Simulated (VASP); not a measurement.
# Ga16HO24 (a cell with a defect) in VASP: a series of runs

Ga16HO24 (a cell with a defect) is run at these levels: PBE; tasks: single point.

Program: VASP 6.6.1. These are calculated values, not measurements. Logs are shortened: lines on timing, memory, paths and dates and some standing lists are left out, and cuts for length are marked.

## Step 1: The cell of the first run

The cell holds a defect, 41 atoms: a = 5.399 Å, b = 10.798 Å, c = 10.798 Å, α = 55.86°, β = 55.86°, γ = 55.86°.

## Step 2: Single point, PBE, collinear spin

INCAR reads:

```
  PREC = Accurate
  ENCUT = 520
  EDIFF = 1E-6
  ISMEAR = -1
  SIGMA = 0.01
  LREAL = Auto
  LASPH = True
  NELM = 150
  ALGO = Normal
  ISIF = 2
  LWAVE = False
  LCHARG = False
  ISPIN = 2
  MAGMOM = 0.01 0.01 0.01 0.01 0.01 0.01 0.01 0.01 0.01 0.01 0.01 0.01 0.01 0.01 0.01 0.01 0.01 0.01 0.01 0.01 0.01 0.01 0.01 0.01 0.01 0.01 0.01 0.01 0.01 0.01 0.01 0.01 0.01 0.01 0.01 0.01 0.01 0.01 0.01 0.01 0
  LORBIT = 11
  NUPDOWN = 1.0
  GGA = PE
  NBANDS = 206
```

KPOINTS reads:

```
Automatic mesh
0
Gamma
  1 1 1
```

POSCAR reads:

```
Ga16HO24
1.0
    2.5289754500      1.4601046700      4.5413080100
   -5.0579508900      2.9202093400      9.0826160100
    0.0000000000     -5.8404185800      9.0826160400
Ga O H
16 24 1
Direct
    0.8521856128      0.4283047702      0.4268719355
    0.6410894045      0.3289520601      0.3173285419
    0.1172438249      0.0670494361      0.0746764362
    0.3335193128      0.1855310925      0.1568700467
    0.8464983007      0.4338933827      0.9239347414
    0.6388399327      0.3298852722      0.8134848825
    0.1116063802      0.0659575000      0.5964484663
    0.3519189500      0.1769055106      0.6818632213
    0.8601197539      0.9271475433      0.4322782263
    0.6549989985      0.8158723714      0.3153811992
    0.1400481506      0.5691497204      0.0731049123
    0.3532258427      0.6761397172      0.1787081192
    0.8417508678      0.9267700264      0.9350870636
    0.6351772671      0.8235085325      0.8223320874
    0.1369840630      0.5682406561      0.5749710737
    0.3517779978      0.6803774878      0.6772708733
    0.7331532235      0.2173646062      0.0360331363
    0.4130899775      0.0499236583      0.3830080170
    0.0470488107      0.3685882540      0.2270664392
    0.2523531651      0.2874919095      0.4585076493
    0.9340849517      0.1320135220      0.2680751215
    0.5480950048      0.4812401038      0.1175704982
    0.7404142277      0.2170359951      0.5414721168
    0.4411805218      0.0209746419      0.8835685345
    0.0435098442      0.3715890820      0.7277649327
    0.2452854201      0.2901787379      0.9561367857
    0.9418226357      0.1297986750      0.7767549311
    0.5465631358      0.4850750443      0.6158455961
    0.7440171877      0.7148942884      0.0381785903
    0.4438093124      0.5241248706      0.3798670184
    0.0338270856      0.8694570123      0.2359581860
    0.2534978533      0.7997046503      0.4639885568
    0.9510706370      0.6258762414      0.2698538303
    0.5392019503      0.9786029170      0.1252572318
    0.7470842720      0.7205546005      0.5328959673
    0.4429730860      0.5240078674      0.8778813830
    0.0415745325      0.8678150634      0.7364851960
    0.2406306419      0.7885487765      0.9680332580
    0.9441503080      0.6332803579      0.7669880897
    0.5435223884      0.9807160814      0.6223026292
    0.4059043969      0.1560948835      0.3567872086
```

Potentials or basis: VASP PAW PBE potentials, release 64 (Ga_d, O, H).

On the command line:

```sh
$ cat potpaw_PBE.64/Ga_d/POTCAR potpaw_PBE.64/O/POTCAR potpaw_PBE.64/H/POTCAR > POTCAR
$ mpirun -np 1 vasp_gam > vasp.out
```

OUTCAR:

```text
PREC = Accurate
   ENCUT = 520
   EDIFF = 1E-6
   ISMEAR = -1
   LREAL = Auto
   LASPH = True
   NELM = 150
   ISIF = 2
   ISPIN = 2
   LORBIT = 11
   NUPDOWN = 1.0
   GGA = PE

 ion  position               nearest neighbor table
   1  0.852  0.428  0.427-  20 1.91  28 1.94  33 1.98  30 2.07  19 2.10  23 2.15   2 2.86
   2  0.641  0.329  0.317-  20 1.90  21 1.96  22 1.98  19 2.03  30 2.07  23 2.25   1 2.86  12 2.91

   3  0.117  0.067  0.075-  17 1.88  24 1.92  31 1.95  21 2.09  34 2.18  26 2.31   4 2.81
   4  0.334  0.186  0.157-  17 1.91  19 1.95  34 2.00  26 2.00  21 2.03  18 2.18   3 2.81   6 2.90
[... 14 lines left out ...]
  14  0.635  0.824  0.822-  38 1.91  39 1.94  40 1.98  37 2.07  24 2.09  29 2.20  13 2.90
  15  0.137  0.568  0.575-  35 1.92  30 1.93  25 1.96  39 2.07  28 2.08  32 2.37
  16  0.352  0.680  0.677-  35 1.93  37 1.94  36 1.99  28 2.07  39 2.09  32 2.13
  17  0.733  0.217  0.036-   3 1.88   4 1.91   5 2.21   6 2.22
  18  0.413  0.050  0.383-  41 1.00   7 1.98   4 2.18   9 2.22  10 2.43
  19  0.047  0.369  0.227-   4 1.95  11 1.99   2 2.03   1 2.10
  20  0.252  0.287  0.459-   2 1.90   1 1.91   8 2.24   7 2.30
  21  0.934  0.132  0.268-   2 1.96   9 2.00   4 2.03   3 2.09
  22  0.548  0.481  0.118-   5 1.93   2 1.98  12 2.07  11 2.08
  23  0.740  0.217  0.541-   8 1.90   7 1.90   1 2.15   2 2.25
  24  0.441  0.021  0.884-   3 1.92   8 1.99  13 2.07  14 2.09
[... 14 lines left out ...]
  39  0.944  0.633  0.767-  14 1.94   5 1.99  15 2.07  16 2.09
  40  0.544  0.981  0.622-   9 1.94  14 1.98   8 2.07   7 2.10
  41  0.406  0.156  0.357-  18 1.00

  LATTYP: Found a base centered monoclinic cell.
 ALAT       =    14.7964817495
 B/A-ratio  =     0.6836693984
 C/A-ratio  =     0.3648959286
 COS(beta)  =    -0.0893299994

  Lattice vectors:

 A1 = (   7.5869263400,  -1.4601046700,  -4.5413080000)
 A2 = (   2.5289754500,   7.3005232500,  -4.5413080300)
 A3 = (   2.5289754500,   1.4601046700,   4.5413080100)

Analysis of symmetry for initial positions (statically):
=====================================================================
 Subroutine PRICEL returns:
 Original cell was already a primitive cell.

 Routine SETGRP: Setting up the symmetry group for a
 base centered monoclinic supercell.

 Subroutine GETGRP returns: Found  1 space group operations
 (whereof  1 operations were pure point group operations)
 out of a pool of  4 trial point group operations.

The static configuration has the point symmetry C_1 .

Analysis of symmetry for dynamics (positions and initial velocities):
=====================================================================
 Subroutine PRICEL returns:
 Original cell was already a primitive cell.

 Routine SETGRP: Setting up the symmetry group for a
 base centered monoclinic supercell.

 Subroutine GETGRP returns: Found  1 space group operations
 (whereof  1 operations were pure point group operations)
 out of a pool of  4 trial point group operations.

The dynamic configuration has the point symmetry C_1 .

Analysis of structural, dynamic, and magnetic symmetry:
=====================================================================
 Subroutine PRICEL returns:
 Original cell was already a primitive cell.

 Routine SETGRP: Setting up the symmetry group for a
 base centered monoclinic supercell.

 Subroutine GETGRP returns: Found  1 space group operations
 (whereof  1 operations were pure point group operations)
 out of a pool of  4 trial point group operations.

The overall configuration has the point symmetry C_1 .

 Subroutine INISYM returns: Found  1 space group operations
 (whereof  1 operations are pure point group operations),
 and found     1 'primitive' translations

----------------------------------------------------------------------------------------

                                     Primitive cell

  volume of cell :     402.4582

  direct lattice vectors                    reciprocal lattice vectors
     2.528975450  1.460104670  4.541308010     0.197708523  0.114147069  0.073400291
    -5.057950890  2.920209340  9.082616010    -0.098854261  0.057073535  0.036700146
     0.000000000 -5.840418580  9.082616040    -0.000000000 -0.114147069  0.036700146

  length of vectors
     5.399175948 10.798351883 10.798351880     0.239803703  0.119901852  0.119901852
[... 117 lines left out ...]
   k-points           NKPTS =      1   k-points in BZ     NKDIM =      1   number of bands    NBANDS=    206
   number of dos      NEDOS =    301   number of ions     NIONS =     41
   total plane-waves  NPLWV = 256000
   dimension x,y,z NGX =    40 NGY =   80 NGZ =   80
   dimension x,y,z NGXF=    80 NGYF=  160 NGZF=  160
   ions per type =              16  24   1
   NGX,Y,Z   is equivalent  to a cutoff of  12.32, 12.32, 12.32 a.u.
   NGXF,Y,Z  is equivalent  to a cutoff of  24.63, 24.63, 24.63 a.u.
 SYSTEM =  unknown system
   PREC   = accura    normal or accurate (medium, high low for compatibility)
   ISTART =      0    job   : 0-new  1-cont  2-samecut
   ICHARG =      2    charge: 1-file 2-atom 10-const
   ISPIN  =      2    spin polarized calculation?
   LNONCOLLINEAR =      F non collinear calculations
   LSORBIT =      F    spin-orbit coupling
   LASPH  =      T    aspherical Exc in radial PAW
   ENCUT  =  520.0 eV  38.22 Ry    6.18 a.u.  10.04 20.08 20.08*2*pi/ulx,y,z
   NELM   =    150;   NELMIN=  2; NELMDL= -5     # of ELM steps
   EDIFF  = 0.1E-05   stopping-criterion for ELM
   LREAL  =      T    real-space projection
   EDIFFG = 0.1E-04   stopping-criterion for IOM
   NSW    =      0    number of steps for IOM
   IBRION =     -1    ionic relax: 0-MD 1-quasi-New 2-CG
   NFREE  =      0    steps in history (QN), initial steepest desc. (CG)
   ISIF   =      2    stress and relaxation
   ISYM   =      2    0-nonsym 1-usesym 2-fastsym
   POTIM  = 0.5000    time-step for ionic-motion
   TEBEG  =    0.0;   TEEND  =   0.0 temperature during run
   PSTRESS=    0.0 pullay stress
   NELECT =     353.0000    total number of electrons
   NUPDOWN=       1.0000    fix difference up-down
   EMIN   =  10.00;   EMAX   =-10.00  energy-range for DOS
   EFERMI =   0.00;   METHOD = LEGACY
   ISMEAR =    -1;   SIGMA  =   0.01  broadening in eV -4-tet -1-fermi 0-gaus
   EFERMI_NEDOS =   21; number of points for ismear=-14 and -15
   IALGO  =     38    algorithm
   IMIX   =      4    mixing-type and parameters
     AMIX     =   0.40;   BMIX     =  1.00
     AMIX_MAG =   1.60;   BMIX_MAG =  1.00
  volume/ion in A,a.u.               =       9.82        66.24
  Fermi-wavevector in a.u.,A,eV,Ry     =   1.567086  2.961363 33.412619  2.455758
  Thomas-Fermi vector in A             =   2.669318
   LORBIT       =     11    0 simple, 1 ext, 2 COOP (PROOUT), +10 PAW based schemes
   GGA     = PE    functional components
   LHFCALC =     F    Hartree Fock is set to
   AEXX    =    0.0000 exact exchange contribution
   IVDW    =     0    specifies the selected vdW correction
   LEPSILON=     F    determine dielectric tensor
   LRPA    =     F    only Hartree local field effects (RPA)
 spin polarized calculation
  energy-cutoff  :      520.00
  volume of cell :      402.46
 maximum number of plane-waves:      5405
   NGX = 21   NGY = 41   NGZ = 41

 number of electron     353.0000028 magnetization       1.0000862

 Free energy of the ion-electron system (eV)
  ---------------------------------------------------
  ext. energy  EPLUGINS =         0.00000000
  ---------------------------------------------------
  free energy    TOTEN  =      -237.69177043 eV

  energy without entropy =     -237.69177043  energy(sigma->0) =     -237.69177043

 E-fermi :   4.4653     XC(G=0): -11.9935

 val. band max:        6.4648621618   @ k =   0.0000   0.0000   0.0000
 cond. band min:       6.5334162894   @ k =   0.0000   0.0000   0.0000
 fundamental gap:      0.0685541277
 Fermi energy:         6.7470702549

 spin component 1

 k-point     1 :       0.0000    0.0000    0.0000
  band No.  band energies     occupation
      1     -15.1388      1.00000
      2     -14.3759      1.00000
      3     -13.7815      1.00000
      4     -13.6970      1.00000
      5     -13.6442      1.00000
      6     -13.5978      1.00000
[... 180 lines left out ...]
    187      10.6897      0.00000
    188      10.7342      0.00000
 Fermi energy:         4.4653260269

 spin component 2

 k-point     1 :       0.0000    0.0000    0.0000
  band No.  band energies     occupation
      1     -15.1151      1.00000
      2     -14.3505      1.00000
      3     -13.7561      1.00000
      4     -13.6719      1.00000
      5     -13.6198      1.00000
      6     -13.5727      1.00000
[... 180 lines left out ...]
    187      10.7432      0.00000
    188      10.7907      0.00000
 [bands above 188 left out]

------------------------ aborting loop because EDIFF is reached ----------------------------------------

  FORCE on cell =-STRESS in cart. coord.  units (eV):
  Direction    XX          YY          ZZ          XY          YZ          ZX
  --------------------------------------------------------------------------------------
  -------------------------------------------------------------------------------------
  Total       14.9494230     22.9674130     12.5319841     -5.7369969     -2.0002605     -2.4948090
  in kB       59.5133248     91.4327671     49.8895536    -22.8388588     -7.9629930     -9.9317801
  external PRESSURE =      66.9452152 kB  Pullay stress =       0.0000000 kB

 VOLUME and BASIS-vectors are now :
 -----------------------------------------------------------------------------
  energy-cutoff  :      520.00
  volume of cell :      402.46
      direct lattice vectors                 reciprocal lattice vectors
     2.528975450  1.460104670  4.541308010     0.197708523  0.114147069  0.073400291
    -5.057950890  2.920209340  9.082616010    -0.098854261  0.057073535  0.036700146
     0.000000000 -5.840418580  9.082616040    -0.000000000 -0.114147069  0.036700146

 POSITION                                       TOTAL-FORCE (eV/Angst)
 -----------------------------------------------------------------------------------
     -0.01119      0.00191     11.63728         0.006972     -0.004333      0.035912
     -0.04252      0.04333      8.78130         0.004149     -0.047919      0.032908
     -0.04263     -0.06915      1.81968        -0.004040      0.018319      0.013858
     -0.09495      0.11258      4.62451         0.011844     -0.072879      0.030633
     -0.05384     -2.89313     16.17684         0.002344     -0.014595      0.014790
     -0.05293     -2.85499     13.28596         0.005349     -0.041455     -0.000002
[... 33 lines left out ...]
     -3.58586      0.02299     17.02791        -0.009599      0.008656     -0.035614
      0.23700     -1.03529      6.50165         0.014678      0.177342      0.399808
 -----------------------------------------------------------------------------------
    total drift:                                0.013882      0.006246      0.017624

  FREE ENERGIE OF THE ION-ELECTRON SYSTEM (eV)
  ---------------------------------------------------
  free  energy   TOTEN  =      -237.6917704303 eV

  energy  without entropy=     -237.6917704303  energy(sigma->0) =     -237.69177043

 total charge

# of ion       s       p       d       tot
------------------------------------------
    1        0.684   0.698  10.228  11.610
    2        0.690   0.701  10.228  11.619
    3        0.700   0.698  10.215  11.613
    4        0.688   0.719  10.248  11.655
    5        0.683   0.697  10.226  11.607
    6        0.687   0.702  10.230  11.620
[... 33 lines left out ...]
   40        1.564   3.488   0.000   5.052
   41        0.584   0.127   0.000   0.712
--------------------------------------------------
tot         49.103  95.398 163.628 308.130

 magnetization (x)

# of ion       s       p       d       tot
------------------------------------------
    1        0.031   0.002   0.000   0.033
    2        0.032   0.002   0.000   0.034
    3        0.035   0.002   0.000   0.037
    4        0.030   0.002   0.000   0.032
    5        0.030   0.002   0.000   0.032
    6        0.030   0.002   0.000   0.032
[... 33 lines left out ...]
   40        0.012  -0.002   0.000   0.011
   41        0.000   0.001   0.000   0.001
--------------------------------------------------
tot          0.802  -0.010   0.002   0.795
```

Run time: 10 min. Hardware: 1 thread of Intel Xeon Platinum 8488C (Sapphire Rapids), shared host; peak memory 0.78 GiB.

Results:

```yaml
Free_energy: -237.6918 eV
Pressure: 6.7 GPa
Largest_force: 0.438 eV/Å
Net_moment: 1.00 μB per cell
Site_moments: Ga +0.03, +0.04 (each value once); O +0.01; H +0.00 μB
Valence_electrons_inside_the_program's_atomic_spheres: Ga 11.61, 11.62, 11.65, 11.68, 11.60, 11.64 (each value once); O 5.06, 5.14, 5.05, 5.07 (each value once); H 0.71
```

Forces on the atoms (eV/Å):
```
Ga   0.007 -0.004  0.036
Ga   0.004 -0.048  0.033
Ga  -0.004  0.018  0.014
Ga   0.012 -0.073  0.031
Ga   0.002 -0.015  0.015
Ga   0.005 -0.041  0.000
Ga  -0.036  0.014 -0.044
Ga  -0.006 -0.017 -0.005
Ga   0.022 -0.019 -0.002
Ga  -0.012  0.015  0.000
Ga   0.002  0.013 -0.006
Ga  -0.001  0.009  0.007
Ga  -0.004  0.002  0.017
Ga   0.008 -0.015 -0.027
Ga   0.007 -0.011 -0.012
Ga   0.006  0.009 -0.014
O   -0.016 -0.011 -0.038
O    0.015  0.032 -0.036
O    0.004  0.006 -0.012
O    0.015  0.005 -0.050
O   -0.008 -0.010 -0.035
O    0.001  0.000 -0.008
O   -0.021  0.029 -0.036
O   -0.002 -0.004 -0.019
O    0.004  0.001 -0.021
O    0.007 -0.039 -0.024
O   -0.014  0.005 -0.030
O    0.007 -0.017 -0.008
O   -0.016  0.008 -0.022
O   -0.016  0.000  0.002
O    0.012  0.001 -0.001
O   -0.009 -0.006  0.029
O    0.003 -0.008 -0.009
O    0.000 -0.003 -0.027
O    0.002  0.006 -0.002
O   -0.003  0.003 -0.014
O    0.010 -0.007 -0.023
O    0.008 -0.009 -0.012
O    0.000 -0.005 -0.010
O   -0.010  0.009 -0.036
H    0.015  0.177  0.400
```

Stress tensor (GPa, compression positive):
```
 5.95 -2.28 -0.99
-2.28  9.14 -0.80
-0.99 -0.80  4.99
```

Caveat: the k points lie up to 1.17 Å⁻¹ apart; the total moment is fixed, so each spin has its own Fermi level.

[end of part 1 of 2]
